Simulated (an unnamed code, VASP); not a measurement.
# Cross-check of Al2O3 between VASP and the unnamed code

Wanted: the spread between two codes on one cell, functional and k mesh. The cell is taken from a series of runs on this material, whose earlier steps may have relaxed, scaled, displaced or heated it; both programs get it as it stands.

Method: plane waves, with VASP 6.6.1 beside it; PBEsol, in the unnamed code.

## (1) Set-up

It takes space group R-3 (No. 148, trigonal). Conventional cell: a = 4.814 Å, b = 4.814 Å, c = 13.444 Å, α = 90.00°, β = 90.00°, γ = 120.00°. Nearest to Al lie 6 O at 1.92 Å. Al has 6 O at 1.92 Å nearest. Al has 6 O at 1.84 to 2.01 Å nearest. Nearest to O lie 4 Al at 1.84 to 2.01 Å. Farther neighbours and most contacts between anions are not listed.

As a file:

```cif
data_structure
_symmetry_space_group_name_H-M 'R-3:H'
_symmetry_Int_Tables_number 148
_cell_length_a 4.8136
_cell_length_b 4.8136
_cell_length_c 13.4441
_cell_angle_alpha 90.000
_cell_angle_beta 90.000
_cell_angle_gamma 120.000
_cell_volume 269.78
loop_
_atom_site_label
_atom_site_type_symbol
_atom_site_symmetry_multiplicity
_atom_site_Wyckoff_symbol
_atom_site_fract_x
_atom_site_fract_y
_atom_site_fract_z
_atom_site_occupancy
Al1 Al 3 a 0.00000 0.00000 0.00000 1
Al2 Al 3 b 0.33333 0.66667 0.16667 1
Al3 Al 6 c 0.00000 0.00000 0.30679 1
O1 O 18 f 0.02083 0.65405 0.25837 1
```

## (2) the unnamed code: zone-centre phonons, PBEsol

The unnamed code runs on its PAW soft_1 files.

Second derivatives magnify differences that forces hide, and they need a tight electronic threshold.

Contents of input.yaml:

```yaml
crystal:
  lattice:
    - [2.4068044149, 1.3895691769, 4.4813693191]
    - [-2.4068044149, 1.3895691769, 4.4813693191]
    - [0.0, -2.7791383537, 4.4813693191]
  atoms:
    - { symbol: Al, position: [0.0, 0.0, 0.0] }
    - { symbol: Al, position: [0.5, 0.5, 0.5] }
    - { symbol: Al, position: [0.6932147288, 0.6932147288, 0.6932147288] }
    - { symbol: Al, position: [0.3067852712, 0.3067852712, 0.3067852712] }
    - { symbol: O, position: [0.3956792142, 0.1084046928, 0.7207951979] }
    - { symbol: O, position: [0.8915953072, 0.2792048021, 0.6043207858] }
    - { symbol: O, position: [0.2792048021, 0.6043207858, 0.8915953072] }
    - { symbol: O, position: [0.7207951979, 0.3956792142, 0.1084046928] }
    - { symbol: O, position: [0.1084046928, 0.7207951979, 0.3956792142] }
    - { symbol: O, position: [0.6043207858, 0.8915953072, 0.2792048021] }
kpoints:
  mp_grid: { grid: [6, 6, 6] }
hamiltonian:
  xc: pbesol
  pseudopotentials: { kind: paw, paw: { folder: soft_1 }, xc_functional: pbe }
scf:
  occupations: { method: fixed }
output:
  eigenvalues: true
basis:
  ecutwfc: 600.0
phonons:
  method: dfpt
  dielectric: true
  rigid_motions: translations
```

Run with:

```bash
dft run input.yaml --threads 8 --pin off --max-ram 16384MiB --backend cpu --events-out ev --progress --plain --runs-dir out
```

Numbers of over 12 decimals in the logs are rounded to 6 here.

The program printed:

```text
Engine: dft, aarch64-unknown-linux-gnu
Pseudopotentials: kind: paw
Pseudopotential: Al, paw, valence charge 3, recommended cutoff 420 eV (normal), soft_1/Al.paw
Pseudopotential: O, paw, valence charge 6, recommended cutoff 420 eV (normal), soft_1/O.paw
Functional definition: PBEsol
  exchange = pbesol_x
  correlation = pbesol_c
Crystal: 10 atoms, lattice volume = 89.926 Å³
Basis set: ecut = 600 eV, 2987 PW (Γ), exchange–correlation on 90×90×90 points (8 copies of the dense FFT grid, shifted against one another)
Bands: 34, of which v1, the nominal top of the filled ones, is band 24 counted from 1 (23 counted from 0)
Symmetry: 6 space group operations
k-points: 112 of 216 (irreducible under 1 space group operation, time reversal used)
Non-local potential: Al, projectors of the file, l = 0: 2, l = 1: 2, l = 2: 1
Non-local potential: O, projectors of the file, l = 0: 2, l = 1: 2, l = 2: 1
PAW form: soft (Blöchl's): semilocal exchange-correlation on the pseudo side does not see the compensation charge
PAW frozen core: Al, regenerated for the run's functional, and the local potential with it (the file was generated under x = pbe(κ = 0.804, μ = 0.219515), c = pbe(β = 0.066725))
PAW frozen core: O, regenerated for the run's functional, and the local potential with it (the file was generated under x = pbe(κ = 0.804, μ = 0.219515), c = pbe(β = 0.066725))
PAW one-centre angular grid: Al, 110 points (default); XC on 64 Gauss nodes
PAW one-centre angular grid: O, 110 points (default); XC on 64 Gauss nodes
Initial density: superposition of atomic densities (chi_scale 0.1, normalization cell, long waves kept (reshape's long-wave potential 0.01 eV rms))
Initial wavefunctions: pseudopotential atomic-orbital guess
Functional: x = pbesol(κ = 0.804, μ = 0.123457), c = pbesol(β = 0.046)
SCF iter   1: F=—  HF=-5481.568864 eV  |F-HF|=—  |Δ(HF+E_count)|=         —  Δρ=1.14e-1  dr2=1.15e1  ethr=3.10e-3  ⟨swp⟩=5.2  Hψ=14885  notcnv=0  defer=793
preconditioner: auto → Resta (q_TF=auto, 2.457 Å⁻¹)  ε∞=3.3  [insulator: Δε(μ)=6.887 eV  Ē_g=18.050 eV  n_scr=20 (ndim 8)  ℏωp=27.1 eV  f_vac=0.000  ε∞_Penn≈3.3]
SCF iter   2: F=—  HF=-5478.447007 eV  |F-HF|=—  |Δ(HF+E_count)|=    3.12e0  Δρ=4.12e-2  dr2=9.12e-1  ethr=3.10e-3  ⟨swp⟩=3.1  Hψ=8333  notcnv=0  defer=861
SCF iter   3: F=—  HF=-5478.236266 eV  |F-HF|=—  |Δ(HF+E_count)|=   2.11e-1  Δρ=1.97e-2  dr2=2.37e-1  ethr=1.90e-3  ⟨swp⟩=2.0  Hψ=3624  notcnv=0  defer=888
SCF iter   4: F=—  HF=-5478.193772 eV  |F-HF|=—  |Δ(HF+E_count)|=   4.25e-2  Δρ=1.73e-3  dr2=2.18e-3  ethr=4.93e-4  ⟨swp⟩=3.0  Hψ=5635  notcnv=0  defer=893
SCF iter   5: F=—  HF=-5478.195451 eV  |F-HF|=—  |Δ(HF+E_count)|=   1.68e-3  Δρ=4.12e-4  dr2=1.47e-4  ethr=4.54e-6  ⟨swp⟩=2.8  Hψ=5572  notcnv=0  defer=896
SCF iter   6: F=—  HF=-5478.195576 eV  |F-HF|=—  |Δ(HF+E_count)|=   1.25e-4  Δρ=8.70e-5  dr2=8.26e-6  ethr=3.06e-7  ⟨swp⟩=2.0  Hψ=5631  notcnv=0  defer=896
SCF iter   7: F=—  HF=-5478.195581 eV  |F-HF|=—  |Δ(HF+E_count)|=   5.21e-6  Δρ=1.92e-5  dr2=3.15e-7  ethr=1.72e-8  ⟨swp⟩=2.0  Hψ=5319  notcnv=0  defer=725
SCF iter   8: F=—  HF=-5478.195666 eV  |F-HF|=—  |Δ(HF+E_count)|=   8.56e-5  Δρ=1.77e-6  dr2=2.10e-9  ethr=6.57e-10  ⟨swp⟩=2.0  Hψ=6379  notcnv=0  defer=570
SCF iter   9: F=-5478.195666 eV  HF=-5478.195666 eV  |F-HF|=2.73e-11  |Δ(HF+E_count)|=   1.70e-9  Δρ=2.56e-7  dr2=5.03e-11  ethr=1.00e-12  ⟨swp⟩=17.6  Hψ=29814  notcnv=0
SCF 1 converged in 9 iterations: F = -5478.195666 eV  dr2 = 5.03e-11
  greatest PAW one-centre occupation: 0.857 electrons in one spin orbital (limit 2), on the O atom at site 9 (counted from 0), in its partial waves of l = 0
NSCF: frozen V_eff on 6 k-points
DFPT response loops at Γ: preconditioner auto → none (the input reference at scf.mixing.eps_inf says where Resta's filter doesn't serve); β = 0.50; Broyden in place of MSR1
SCF converged after 9 iterations
Free energy (F): -5478.195666 eV
Harris-Foulkes:  -5478.195666 eV  (|F-HF|=2.73e-11)
Internal energy: -5478.195666 eV  (E = F + TS)
E sigma→0 (E₀):  -5478.195666 eV
Fermi energy:    6.705683 eV
--- Per-component energies (eV) ---
  E_band       = 21.725241
  E_kinetic    = 1134.805362
  E_local      = -2127.132643  (includes V_loc(G=0)·N_el)
  E_nonlocal   = 353.732525
  E_hartree    = 807.149223
  E_xc         = -584.583930
  E_vxc        = -676.172878  (∫ρ·V_xc dr)
  E_paw        = -2772.071276  (= ΣΔE_a)
  E_vpaw       = -277.806822  (= ΣTr[D̂ρ^β])
  E_aug_tail   = 0.001179  (compensation charges beyond the density's cutoff)
  E_ewald      = -2290.384390
  E_core_change = 0.288284  (= ΣΔE_core)
  E_smearing   = -0.000000  (= −TS)
  E_closure    = -0.000000  (closes the sum)
  Σ components = -5478.195666   (vs F -5478.195666, Δ=0.00e0)
--- Band table (eV; the first three rows and the last of 112) ---
  k-point 0: bands = [... 20 lower, 5.9492, 6.6532, 6.6900, 6.6900, 12.5389, 15.4939, 17.3889, 18.1819, ... 6 higher]
  k-point 1: bands = [... 20 lower, 5.8181, 6.3703, 6.6414, 6.6826, 13.1516, 15.9081, 16.8589, 17.6760, ... 6 higher]
  k-point 2: bands = [... 20 lower, 5.8385, 6.0828, 6.5275, 6.5740, 14.4244, 16.2098, 16.4101, 16.8315, ... 6 higher]
  k-point 111: bands = [... 20 lower, 5.9166, 5.9166, 6.6416, 6.6416, 14.7716, 14.8677, 17.0728, 18.0521, ... 6 higher]
--- Phonons (Γ-DFPT): 9 representative perturbations + reference, on 112 of 216 k-points (Σ response iterations 29) ---
  k mesh reduced under 1 symmetry operation, with k and −k counted as one. Each operation leaves every solved perturbation unchanged. A smaller set is not considered because the run solves the response to a homogeneous field
  ASR residual: 1.021e-4 → 0.000e0 eV/Å²; symmetrization residual: 7.959e-5 eV/Å²
  ASR residual per site (eV/Å²): 4.33e-5 5.01e-5 2.02e-5 2.02e-5 1.00e-4 1.01e-4 1.02e-4 1.02e-4 1.01e-4 1.00e-4
  Γ frequencies (cm⁻¹): 0.00 0.00 0.00 276.22 322.22 322.71 322.71 373.11 373.11 373.82 373.82 438.30 455.79 455.79 510.50 510.50 514.02 514.02 521.49 526.37 563.52 563.52 585.92 623.93 677.71 677.71 690.45 690.45 707.74 725.35
  ε∞ (high-frequency dielectric tensor):
        3.224915    -0.000000     0.000000
        0.000000     3.224915    -0.000000
       -0.000000    -0.000000     3.075255
  ε⁰ (static dielectric tensor: ions relaxed, cell fixed):
        9.638374    -0.000000     0.000000
        0.000000     9.638374    -0.000000
        0.000000    -0.000000     9.098113
  ε⁰ − ε∞ (ionic part):
        6.413459     0.000000     0.000000
        0.000000     6.413459    -0.000000
        0.000000    -0.000000     6.022858
  softest optical mode at Γ: 276.22 cm⁻¹; the repairs (sum rule, projections) moved no ω² at Γ by more than (6.56 cm⁻¹)²
  Born effective charges Z* (e; rows j = field, columns β = displacement):
    site 0:
         3.15944   -0.07085    0.00000
         0.07085    3.15944   -0.00000
        -0.00000   -0.00000    2.30780
    site 1:
         2.77773   -0.02423    0.00000
         0.02423    2.77773    0.00000
        -0.00000    0.00000    3.69009
    site 2:
         2.96776    0.04461   -0.00000
        -0.04461    2.96776   -0.00000
         0.00000   -0.00000    2.37847
    site 3:
         2.96776    0.04461   -0.00000
        -0.04461    2.96776   -0.00000
         0.00000   -0.00000    2.37847
    site 4:
        -1.93540    0.12495    0.05642
         0.12299   -2.02216   -0.22636
         0.12815   -0.23846   -1.79247
    site 5:
[...]
site 6:
[...]
site 7:
[...]
site 8:
[...]
site 9:
[...]
Z* charge neutrality: 1.482e-5 e pre-enforcement
  k-mesh period / interband length: 28.9 Å / 1.28 Å = 22.58 at k = (0.0000, 0.0000, 0.0000), direct gap 5.849 eV — 14 or more, which is no proof of convergence
  optical modes at Γ without the LO–TO term, one row a degenerate level:
      ω (cm⁻¹)  modes    IR ((D/Å)²/amu)
[...]
optical modes at Γ + LO–TO along q̂ = [1.0000, 0.0000, 0.0000]:
      ω (cm⁻¹)  modes    IR ((D/Å)²/amu)
[...]
optical modes at Γ + LO–TO along q̂ = [0.0000, 1.0000, 0.0000]:
      ω (cm⁻¹)  modes    IR ((D/Å)²/amu)
[...]
optical modes at Γ + LO–TO along q̂ = [0.0000, 0.0000, 1.0000]:
      ω (cm⁻¹)  modes    IR ((D/Å)²/amu)
[...]
563.52      2            68.5713
        585.92      1             0.0000
        618.37      1             6.4246
        624.84      1             1.0629
        677.71      2             0.0000
        690.45      2             4.4895
        725.35      1             0.0000
        858.21      1            46.1746
```

It took 2 min on 8 threads of Arm Neoverse V1, shared host; peak memory 2.4 GiB.

(Continued in part 2 of 3.)

[Lines on the potential files, build, host, timing and source positions are cut from VASP's logs without a mark.]

[Logs are printed without paths, hosts, clocks, repeated set-up lines and the standing remarks that a program may print on its own settings, such as how far it seeks lower states.]

[Hosts, paths, dates, database ids (printed as entryN), source tags and the programs' standing remarks are cut or masked in the printed files.]

[VASP runs that did not converge can be left out without a line of their own.]
